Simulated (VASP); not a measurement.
# Ga12Pt7 (a cell with a defect) in VASP: a series of runs

The runs below take Ga12Pt7 (a cell with a defect) through single point, with PBE.

Program: VASP 6.6.1. These are calculated values, not measurements. Logs are shortened: lines on timing, memory, paths and dates and some standing lists are left out, and cuts for length are marked.

**1. The structure**

The cell holds a defect, 19 atoms: a = 8.459 Å, b = 8.459 Å, c = 5.181 Å, α = 90.00°, β = 90.00°, γ = 120.00°.

**2. Single point, PBE**

INCAR

```
PREC = Accurate ; ENCUT = 520
EDIFF = 1E-6 ; ISMEAR = -1
SIGMA = 0.05 ; LREAL = Auto
LASPH = True ; NELM = 80
ALGO = Fast ; ISIF = 2
LWAVE = False ; LCHARG = True
GGA = PE ; LELF = True
LVHAR = True ; NBANDS = 128
```

KPOINTS

```
regular mesh
0
Gamma
  2 2 3
```

POSCAR

```
Ga12Pt7
1.0
    8.4585197100      0.0000009900      0.0000000000
   -4.2292580000      7.3252940200      0.0000000000
    0.0000000000      0.0000000000      5.1813430000
Pt Ga
7 12
Direct
    0.1707917475      0.3297014187      0.1616644565
    0.6589181212      0.3299181359      1.1618065046
    0.1707603733      0.8417963585      0.1616636845
    0.3347553567      0.6677596360      0.8355183203
    0.8328231432      0.1660149302      0.8352459970
    0.6668638828      0.8339056867      0.1565339334
    0.8328480550      0.6677343138      0.8353749211
    0.0130138485      0.0069305050     -0.0029635174
    0.1720433237      0.3286256938      0.6492729781
    0.3335432634      0.1671745416      0.3889182785
    0.0002537451      0.5005308988     -0.0054180933
    0.1720455795      0.8442750302      0.6492926641
    0.3329654010      0.6669012407      0.3552824046
    0.4936485929      0.0070296852     -0.0030221894
    0.6561470082      0.3285723882      0.6494476432
    0.8337807199      0.1677827772      0.3551185474
    0.4936664335      0.4875664378     -0.0029092843
    0.6668433448      0.8339088265      0.6377900479
    0.8337506478      0.6669544132      0.3552133105
```

Potentials or basis: VASP PAW PBE potentials, release 64 (Pt, Ga_d).

On the command line:

```console
$ cat potpaw_PBE.64/Pt/POTCAR potpaw_PBE.64/Ga_d/POTCAR > POTCAR
$ mpirun -np 1 vasp_std > vasp.out
```

OUTCAR:

```text
PREC = Accurate
   ENCUT = 520
   EDIFF = 1E-6
   ISMEAR = -1
   LREAL = Auto
   LASPH = True
   NELM = 80
   ISIF = 2
   GGA = PE

 ion  position               nearest neighbor table
   1  0.171  0.330  0.162-   8 2.51  17 2.51   9 2.53  11 2.65   9 2.65  10 2.66  16 2.67  13 2.67
                             4 3.00   5 3.00
   2  0.659  0.330  0.162-  17 2.51  14 2.51  15 2.53  11 2.65  15 2.65  10 2.66  16 2.66  19 2.67
                             7 3.00   5 3.00
   3  0.171  0.842  0.162-   8 2.51  14 2.51  12 2.53  11 2.65  12 2.65  10 2.66  19 2.67  13 2.67
                             7 3.00   4 3.00
   4  0.335  0.668  0.836-  13 2.49  11 2.59  17 2.62  14 2.62  18 2.64   9 2.67  12 2.67  13 2.69
                             6 2.95   3 3.00   1 3.00
   5  0.833  0.166  0.835-  16 2.49  11 2.59  14 2.62   8 2.62  18 2.64  15 2.67   9 2.67  16 2.69
                             6 2.95   2 3.00   1 3.00
   6  0.667  0.834  0.157-  18 2.49  19 2.65  16 2.65  13 2.65   8 2.67  17 2.67  14 2.67  18 2.69
                             4 2.95   7 2.95   5 2.95
   7  0.833  0.668  0.835-  19 2.49  11 2.59  17 2.62   8 2.62  18 2.64  15 2.67  12 2.67  19 2.69
                             6 2.95   2 3.00   3 3.00
   8  0.013  0.007  0.997-   1 2.51   3 2.51   7 2.62   5 2.62   6 2.67
   9  0.172  0.329  0.649-   1 2.53   1 2.65   4 2.67   5 2.67  10 2.72  13 2.91  16 2.91
  10  0.334  0.167  0.389-   1 2.66   2 2.66   3 2.66  15 2.72  12 2.72   9 2.72
  11  0.000  0.501  0.995-   4 2.59   5 2.59   7 2.59   3 2.65   1 2.65   2 2.65
  12  0.172  0.844  0.649-   3 2.53   3 2.65   7 2.67   4 2.67  10 2.72  13 2.91  19 2.91
  13  0.333  0.667  0.355-   4 2.49   6 2.65   3 2.67   1 2.67   4 2.69  18 2.85   9 2.91  12 2.91

  14  0.494  0.007  0.997-   3 2.51   2 2.51   5 2.62   4 2.62   6 2.67
  15  0.656  0.329  0.649-   2 2.53   2 2.65   7 2.67   5 2.67  10 2.72  19 2.91  16 2.91
  16  0.834  0.168  0.355-   5 2.49   6 2.65   2 2.66   1 2.67   5 2.69  18 2.85   9 2.91  15 2.91

  17  0.494  0.488  0.997-   1 2.51   2 2.51   4 2.62   7 2.62   6 2.67
  18  0.667  0.834  0.638-   6 2.49   5 2.64   4 2.64   7 2.64   6 2.69  13 2.85  19 2.85  16 2.85

  19  0.834  0.667  0.355-   7 2.49   6 2.65   2 2.67   3 2.67   7 2.69  18 2.85  12 2.91  15 2.91

  LATTYP: Found a hexagonal cell.
 ALAT       =     8.4585197100
 C/A-ratio  =     0.6125590739

  Lattice vectors:

 A1 = (   8.4585197100,   0.0000009900,   0.0000000000)
 A2 = (  -4.2292580000,   7.3252940200,   0.0000000000)
 A3 = (   0.0000000000,   0.0000000000,   5.1813430000)

Analysis of symmetry for initial positions (statically):
=====================================================================
 Subroutine PRICEL returns:
 Original cell was already a primitive cell.

 Routine SETGRP: Setting up the symmetry group for a
 hexagonal supercell.

 Subroutine GETGRP returns: Found  1 space group operations
 (whereof  1 operations were pure point group operations)
 out of a pool of 24 trial point group operations.

The static configuration has the point symmetry C_1 .

Analysis of symmetry for dynamics (positions and initial velocities):
=====================================================================
 Subroutine PRICEL returns:
 Original cell was already a primitive cell.

 Routine SETGRP: Setting up the symmetry group for a
 hexagonal supercell.

 Subroutine GETGRP returns: Found  1 space group operations
 (whereof  1 operations were pure point group operations)
 out of a pool of 24 trial point group operations.

The dynamic configuration has the point symmetry C_1 .

 Subroutine INISYM returns: Found  1 space group operations
 (whereof  1 operations are pure point group operations),
 and found     1 'primitive' translations

----------------------------------------------------------------------------------------

                                     Primitive cell

  volume of cell :     321.0420

  direct lattice vectors                    reciprocal lattice vectors
     8.458519710  0.000000990  0.000000000     0.118223988  0.068256611  0.000000000
    -4.229258000  7.325294020  0.000000000    -0.000000016  0.136513283  0.000000000
     0.000000000  0.000000000  5.181343000     0.000000000  0.000000000  0.193000155

  length of vectors
     8.458519710  8.458519712  5.181343000     0.136513283  0.136513283  0.193000155

  position of ions in fractional coordinates (direct lattice)
     0.170791747  0.329701419  0.161664456
     0.658918121  0.329918136  0.161806505
     0.170760373  0.841796358  0.161663684
     0.334755357  0.667759636  0.835518320
     0.832823143  0.166014930  0.835245997
     0.666863883  0.833905687  0.156533933
[... 11 lines left out ...]
     0.666843345  0.833908827  0.637790048
     0.833750648  0.666954413  0.355213310

  ion indices of the primitive-cell ions
   primitive index   ion index
                 1           1
                 2           2
                 3           3
[... 59 lines left out ...]
   ENCUT  =  520.0 eV  38.22 Ry    6.18 a.u.  15.73 15.73  9.63*2*pi/ulx,y,z
   NELM   =     80;   NELMIN=  2; NELMDL= -5     # of ELM steps
   EDIFF  = 0.1E-05   stopping-criterion for ELM
   LREAL  =      T    real-space projection
   EDIFFG = 0.1E-04   stopping-criterion for IOM
   NSW    =      0    number of steps for IOM
   IBRION =     -1    ionic relax: 0-MD 1-quasi-New 2-CG
   NFREE  =      0    steps in history (QN), initial steepest desc. (CG)
   ISIF   =      2    stress and relaxation
   ISYM   =      2    0-nonsym 1-usesym 2-fastsym
   POTIM  = 0.5000    time-step for ionic-motion
   TEBEG  =    0.0;   TEEND  =   0.0 temperature during run
   PSTRESS=    0.0 pullay stress
   NELECT =     226.0000    total number of electrons
   NUPDOWN=      -1.0000    fix difference up-down
   EMIN   =  10.00;   EMAX   =-10.00  energy-range for DOS
   EFERMI =   0.00;   METHOD = LEGACY
   ISMEAR =    -1;   SIGMA  =   0.05  broadening in eV -4-tet -1-fermi 0-gaus
   EFERMI_NEDOS =   21; number of points for ismear=-14 and -15
   IALGO  =     68    algorithm
   IMIX   =      4    mixing-type and parameters
     AMIX     =   0.40;   BMIX     =  1.00
     AMIX_MAG =   1.60;   BMIX_MAG =  1.00
  volume/ion in A,a.u.               =      16.90       114.03
  Fermi-wavevector in a.u.,A,eV,Ry     =   1.456321  2.752047 28.856191  2.120870
  Thomas-Fermi vector in A             =   2.573253
   LORBIT       =      0    0 simple, 1 ext, 2 COOP (PROOUT), +10 PAW based schemes
   GGA     = PE    functional components
   LHFCALC =     F    Hartree Fock is set to
   AEXX    =    0.0000 exact exchange contribution
   IVDW    =     0    specifies the selected vdW correction
   LEPSILON=     F    determine dielectric tensor
   LRPA    =     F    only Hartree local field effects (RPA)
 non-spin polarized calculation
 RMM-DIIS sequential band-by-band and
  energy-cutoff  :      520.00
  volume of cell :      321.04
 maximum number of plane-waves:      8683
 NGX is ok and might be reduce to    64
   NGX = 31   NGY = 31   NGZ = 19

 number of electron     226.0000010 magnetization

 Free energy of the ion-electron system (eV)
  ---------------------------------------------------
  ext. energy  EPLUGINS =         0.00000000
  ---------------------------------------------------
  free energy    TOTEN  =       -87.36869902 eV

  energy without entropy =      -87.34526764  energy(sigma->0) =      -87.35698333

 E-fermi :   7.8943     XC(G=0): -11.8379

 val. band max:        7.7292070700   @ k =   0.0000   0.5000   0.0000
 cond. band min:       8.0536119429   @ k =   0.5000  -0.0000   0.3333
 fundamental gap:      0.3244048729
 Fermi energy:         7.8943343520

 k-point     1 :       0.0000    0.0000    0.0000
  band No.  band energies     occupation
      1      -7.4449      2.00000
      2      -7.4449      2.00000
      3      -7.4435      2.00000
      4      -7.4434      2.00000
      5      -7.4324      2.00000
      6      -7.3847      2.00000
[... 117 lines left out ...]
    124      10.6791      0.00000
    125      10.6803      0.00000

 k-point     2 :       0.5000   -0.0000    0.0000
  band No.  band energies     occupation
      1      -7.4305      2.00000
      2      -7.4265      2.00000
      3      -7.4170      2.00000
      4      -7.4162      2.00000
      5      -7.4058      2.00000
      6      -7.4049      2.00000
[... 885 lines left out ...]
    124      10.9508      0.00000
    125      11.3204      0.00000
 [bands above 125 left out]

------------------------ aborting loop because EDIFF is reached ----------------------------------------

  FORCE on cell =-STRESS in cart. coord.  units (eV):
  Direction    XX          YY          ZZ          XY          YZ          ZX
  --------------------------------------------------------------------------------------
  -------------------------------------------------------------------------------------
  Total        9.3333565      9.3260391     10.0073688      0.0018235     -0.0022247     -0.0037930
  in kB       46.5786222     46.5421043     49.9423172      0.0091004     -0.0111027     -0.0189290
  external PRESSURE =      47.6876812 kB  Pullay stress =       0.0000000 kB

 VOLUME and BASIS-vectors are now :
 -----------------------------------------------------------------------------
  energy-cutoff  :      520.00
  volume of cell :      321.04
      direct lattice vectors                 reciprocal lattice vectors
     8.458519710  0.000000990  0.000000000     0.118223988  0.068256611  0.000000000
    -4.229258000  7.325294020  0.000000000    -0.000000016  0.136513283  0.000000000
     0.000000000  0.000000000  5.181343000     0.000000000  0.000000000  0.193000155

 POSITION                                       TOTAL-FORCE (eV/Angst)
 -----------------------------------------------------------------------------------
      0.05025      2.41516      0.83764        -0.002514      0.007301      0.002502
      4.17816      2.41675      0.83837         0.000041      0.003011     -0.000519
     -2.11579      6.16641      0.83764         0.003559     -0.000889      0.003320
      0.00741      4.89154      4.32911         0.003238      0.003770     -0.009674
      6.34233      1.21611      4.32770         0.001756     -0.003466     -0.003622
      2.11388      6.10861      0.81106        -0.002518     -0.001872      0.003023
[... 11 lines left out ...]
      2.11369      6.10863      3.30461         0.001059     -0.000545      0.011026
      4.23157      4.88564      1.84048         0.003691     -0.003697      0.001027
 -----------------------------------------------------------------------------------
    total drift:                               -0.001278      0.004648     -0.006480

  FREE ENERGIE OF THE ION-ELECTRON SYSTEM (eV)
  ---------------------------------------------------
  free  energy   TOTEN  =       -87.3686990171 eV

  energy  without entropy=      -87.3452676397  energy(sigma->0) =      -87.35698333
```

It took 8.8 min on 1 thread of AMD EPYC 9R45 (Zen 5), shared host; peak memory 0.49 GiB.

Results:

* Free energy: -87.3687 eV
* Pressure: 4.8 GPa
* Largest force: 0.011 eV/Å
* Band gap on the k mesh: none (metal or under the smearing width)

Forces on the atoms (eV/Å):
```
Pt  -0.003  0.007  0.003
Pt   0.000  0.003 -0.001
Pt   0.004 -0.001  0.003
Pt   0.003  0.004 -0.010
Pt   0.002 -0.003 -0.004
Pt  -0.003 -0.002  0.003
Pt  -0.004  0.002 -0.004
Ga   0.003  0.000 -0.006
Ga   0.003 -0.003  0.003
Ga  -0.002 -0.002  0.007
Ga  -0.005 -0.003 -0.003
Ga   0.000  0.004  0.002
Ga  -0.003 -0.002  0.000
Ga  -0.002  0.001 -0.004
Ga   0.000 -0.001 -0.001
Ga  -0.001  0.003  0.003
Ga   0.003 -0.003 -0.005
Ga   0.001 -0.001  0.011
Ga   0.004 -0.004  0.001
```

Caveat: the k mesh is coarse (spacing up to 0.43 Å⁻¹), so the values aren't converged. Spin-orbit coupling is left out, which matters for the levels of Pt.

**3. Single point, PBE**

INCAR

```
SYSTEM = Ga12Pt7
PREC = Accurate
ENCUT = 520
EDIFF = 1E-6
ISMEAR = -1
SIGMA = 0.05
LREAL = Auto
LASPH = .TRUE.
NELM = 80
ALGO = Fast
ISIF = 2
LWAVE = .FALSE.
LCHARG = .TRUE.
GGA = PE
LELF = .TRUE.
LVHAR = .TRUE.
NBANDS = 128
```

KPOINTS

```
regular mesh
0
G
  2 2 3
  0 0 0
```

POSCAR

```
Ga12Pt7
1.0
    8.4585197100      0.0000009900      0.0000000000
   -4.2292580000      7.3252940200      0.0000000000
    0.0000000000      0.0000000000      5.1813430000
Pt Ga
7 12
Direct
    0.1676351016      0.3348627137      0.1661121451
    0.3418449479      0.1712478241      0.8398241537
    0.1675493300      0.8331913801      0.1661202511
    0.3336752372      0.6671256684      0.8445152155
    0.8295342888      0.1713672073      0.8401051619
    0.6657448506      0.8332749954      0.1660996000
    0.8294793550      0.6589192414      0.8398880368
    0.0002077115      0.0002981450      0.0073756939
    0.1665716074      0.3329653156      0.6463577107
    0.3442642033      0.1724573315      0.3520757070
   -0.0122314049      0.4942790013      0.0037909090
    0.1666975330      0.8341939338      0.6463115837
    0.3336086183      0.6669297719      0.3633121760
    0.5067211442      0.0133699068      0.0046684807
    0.6668840102      0.3336510907      0.6124554966
    0.8286059901      0.1725619717      0.3522416871
    0.5067125699      0.4941503356      0.0037420800
    0.6676574836      0.8343595933      0.6463052147
    0.8283929027      0.6567144154      0.3522150531
```

Potentials or basis: VASP PAW PBE potentials, release 64 (Pt, Ga_d).

On the command line:

```console
$ cat potpaw_PBE.64/Pt/POTCAR potpaw_PBE.64/Ga_d/POTCAR > POTCAR
$ mpirun -np 1 vasp_std > vasp.out
```

Run time: 9.9 min. Hardware: 1 thread of AMD EPYC 9R45 (Zen 5), shared host; peak memory 0.48 GiB.

Results (log left out):

| Item | Value |
| --- | --- |
| Free energy | -87.3687 eV |
| Pressure | 4.8 GPa |
| Largest force | 0.017 eV/Å |
| Band gap on the k mesh | none (metal or under the smearing width) |

Forces on the atoms (eV/Å):
```
Pt  -0.002  0.006  0.001
Pt  -0.012 -0.011 -0.001
Pt   0.009 -0.003  0.003
Pt  -0.002 -0.001  0.009
Pt   0.014 -0.008 -0.005
Pt  -0.004 -0.004  0.003
Pt   0.002  0.015 -0.005
Ga   0.000  0.008 -0.004
Ga   0.000  0.001 -0.007
Ga   0.004  0.001  0.002
Ga  -0.003 -0.006  0.009
Ga  -0.001  0.000 -0.007
Ga  -0.003  0.003 -0.002
Ga   0.000  0.002  0.004
Ga   0.001  0.006 -0.006
Ga  -0.007  0.001  0.001
Ga   0.001 -0.002  0.011
Ga   0.004 -0.002 -0.005
Ga  -0.001 -0.008  0.000
```

Stress tensor (GPa, compression positive):
```
4.70 0.01 0.00
0.01 4.69 0.00
0.00 0.00 4.99
```

Levels at points of the mesh, in eV from the Fermi level:
```tsv
k point	band 110	band 111	band 112	band 113	band 114	band 115	band 116	band 117
(0.00, 0.00, 0.00)	-1.90	-1.76	-1.76	-1.26	0.79	0.79	0.92	1.10
(0.50, 0.00, 0.00)	-1.24	-1.17	-1.02	-0.83	-0.54	-0.17	1.39	1.41
(0.00, 0.50, 0.00)	-1.24	-1.17	-1.02	-0.83	-0.54	-0.17	1.39	1.41
(0.50, 0.50, 0.00)	-1.24	-1.17	-1.02	-0.83	-0.54	-0.17	1.39	1.41
```

Caveat: the k mesh is coarse (spacing up to 0.43 Å⁻¹), so the values aren't converged.

**4. Single point, PBE**

INCAR

```
  PREC = Accurate
  ENCUT = 520
  EDIFF = 1E-7
  ISMEAR = -1
  SIGMA = 0.05
  LREAL = Auto
  LASPH = True
  NELM = 60
  ALGO = Fast
  ISIF = 2
  LWAVE = False
  LCHARG = True
  GGA = PE
  LELF = True
  LVHAR = True
  NBANDS = 128
```

KPOINTS

```
Automatic mesh
0
Gamma
  2 2 3
```

POSCAR

```
Ga12Pt7
1.0
    8.4585197100      0.0000009900      0.0000000000
   -4.2292580000      7.3252940200      0.0000000000
    0.0000000000      0.0000000000      5.1813430000
Pt Ga
7 12
Direct
    0.1722322309      0.3330261997      0.1627960164
    0.4090593133      0.2048759532      0.9158918836
    0.1722160429      0.8398784831      0.1627881034
    0.3121394324      0.6564110161      0.8295694765
    0.8317148097      0.1654318821      0.8399345498
    0.6817378766      0.8412298958      0.1778255174
    0.8317214602      0.6670154349      0.8399297248
    0.0210348292      0.0108708236     -0.0220265286
    0.1625661217      0.3269929961      0.6473165355
    0.3352528495      0.1679715060      0.4068406589
   -0.0298976389      0.4854083699      0.0246171697
    0.1625685978      0.8362761716      0.6473092015
    0.3316640467      0.6661775839      0.3522779712
    0.5063719451     -0.0137451822     -0.0003477863
    0.6796441249      0.3401814754      0.5931919581
    0.8360812306      0.1774735825      0.3526068434
    0.5063806933      0.5208199819     -0.0003454703
    0.6634749485      0.8321022100      0.6508162073
    0.8360694873      0.6593123988      0.3526031764
```

On the command line:

```console
$ cat potpaw_PBE.64/Pt/POTCAR potpaw_PBE.64/Ga_d/POTCAR > POTCAR
$ mpirun -np 1 vasp_std > vasp.out
```

Wall time 12 min (1 thread of AMD EPYC 9R45 (Zen 5), shared host); peak memory 0.47 GiB.

The run converged. Its results:

| Quantity | Value |
| --- | --- |
| Free energy | -86.5106 eV |
| Pressure | 5.6 GPa |
| Largest force | 1.657 eV/Å |
| Band gap on the k mesh | none (metal or under the smearing width) |

Forces in eV/Å, atoms in the order of the input:
```
Pt   0.043  0.040  0.130
Pt  -1.200 -0.691 -0.910
Pt   0.054  0.016  0.130
Pt   0.152  0.088  0.160
Pt   0.155 -0.019 -0.001
Pt  -0.090 -0.053 -0.034
Pt   0.060  0.144  0.001
Ga  -0.051 -0.030  0.134
Ga   0.070  0.161  0.051
Ga   0.231  0.134 -0.236
Ga   0.016  0.009 -0.040
Ga   0.175 -0.020  0.052
Ga   0.052  0.030  0.081
Ga   0.027  0.320  0.047
Ga   0.087  0.050  0.327
Ga  -0.014 -0.070  0.032
Ga   0.291 -0.137  0.047
Ga   0.010  0.005 -0.004
Ga  -0.068  0.023  0.032
```

Stress tensor (GPa, compression positive):
```
 5.93 -0.59 -0.02
-0.59  6.60 -0.01
-0.02 -0.01  4.30
```

Levels at points of the mesh, in eV from the Fermi level:
| k point | band 109 | band 110 | band 111 | band 112 | band 113 | band 114 | band 115 | band 116 | band 117 | band 118 |
| --- | --- | --- | --- | --- | --- | --- | --- | --- | --- | --- |
| (0.00, 0.00, 0.00) | -1.88 | -1.69 | -1.68 | -1.41 | -1.14 | 0.72 | 0.77 | 1.02 | 1.08 | 1.08 |
| (0.50, 0.00, 0.00) | -1.36 | -1.29 | -1.28 | -0.90 | -0.83 | -0.70 | -0.22 | 1.43 | 1.47 | 1.57 |
| (0.00, 0.50, 0.00) | -1.41 | -1.17 | -1.08 | -1.03 | -0.72 | -0.52 | -0.10 | 1.26 | 1.41 | 1.47 |
| (0.50, 0.50, 0.00) | -1.41 | -1.17 | -1.08 | -1.03 | -0.73 | -0.52 | -0.10 | 1.26 | 1.41 | 1.47 |

Caveat: the k mesh is coarse (spacing up to 0.43 Å⁻¹), so the values aren't converged.
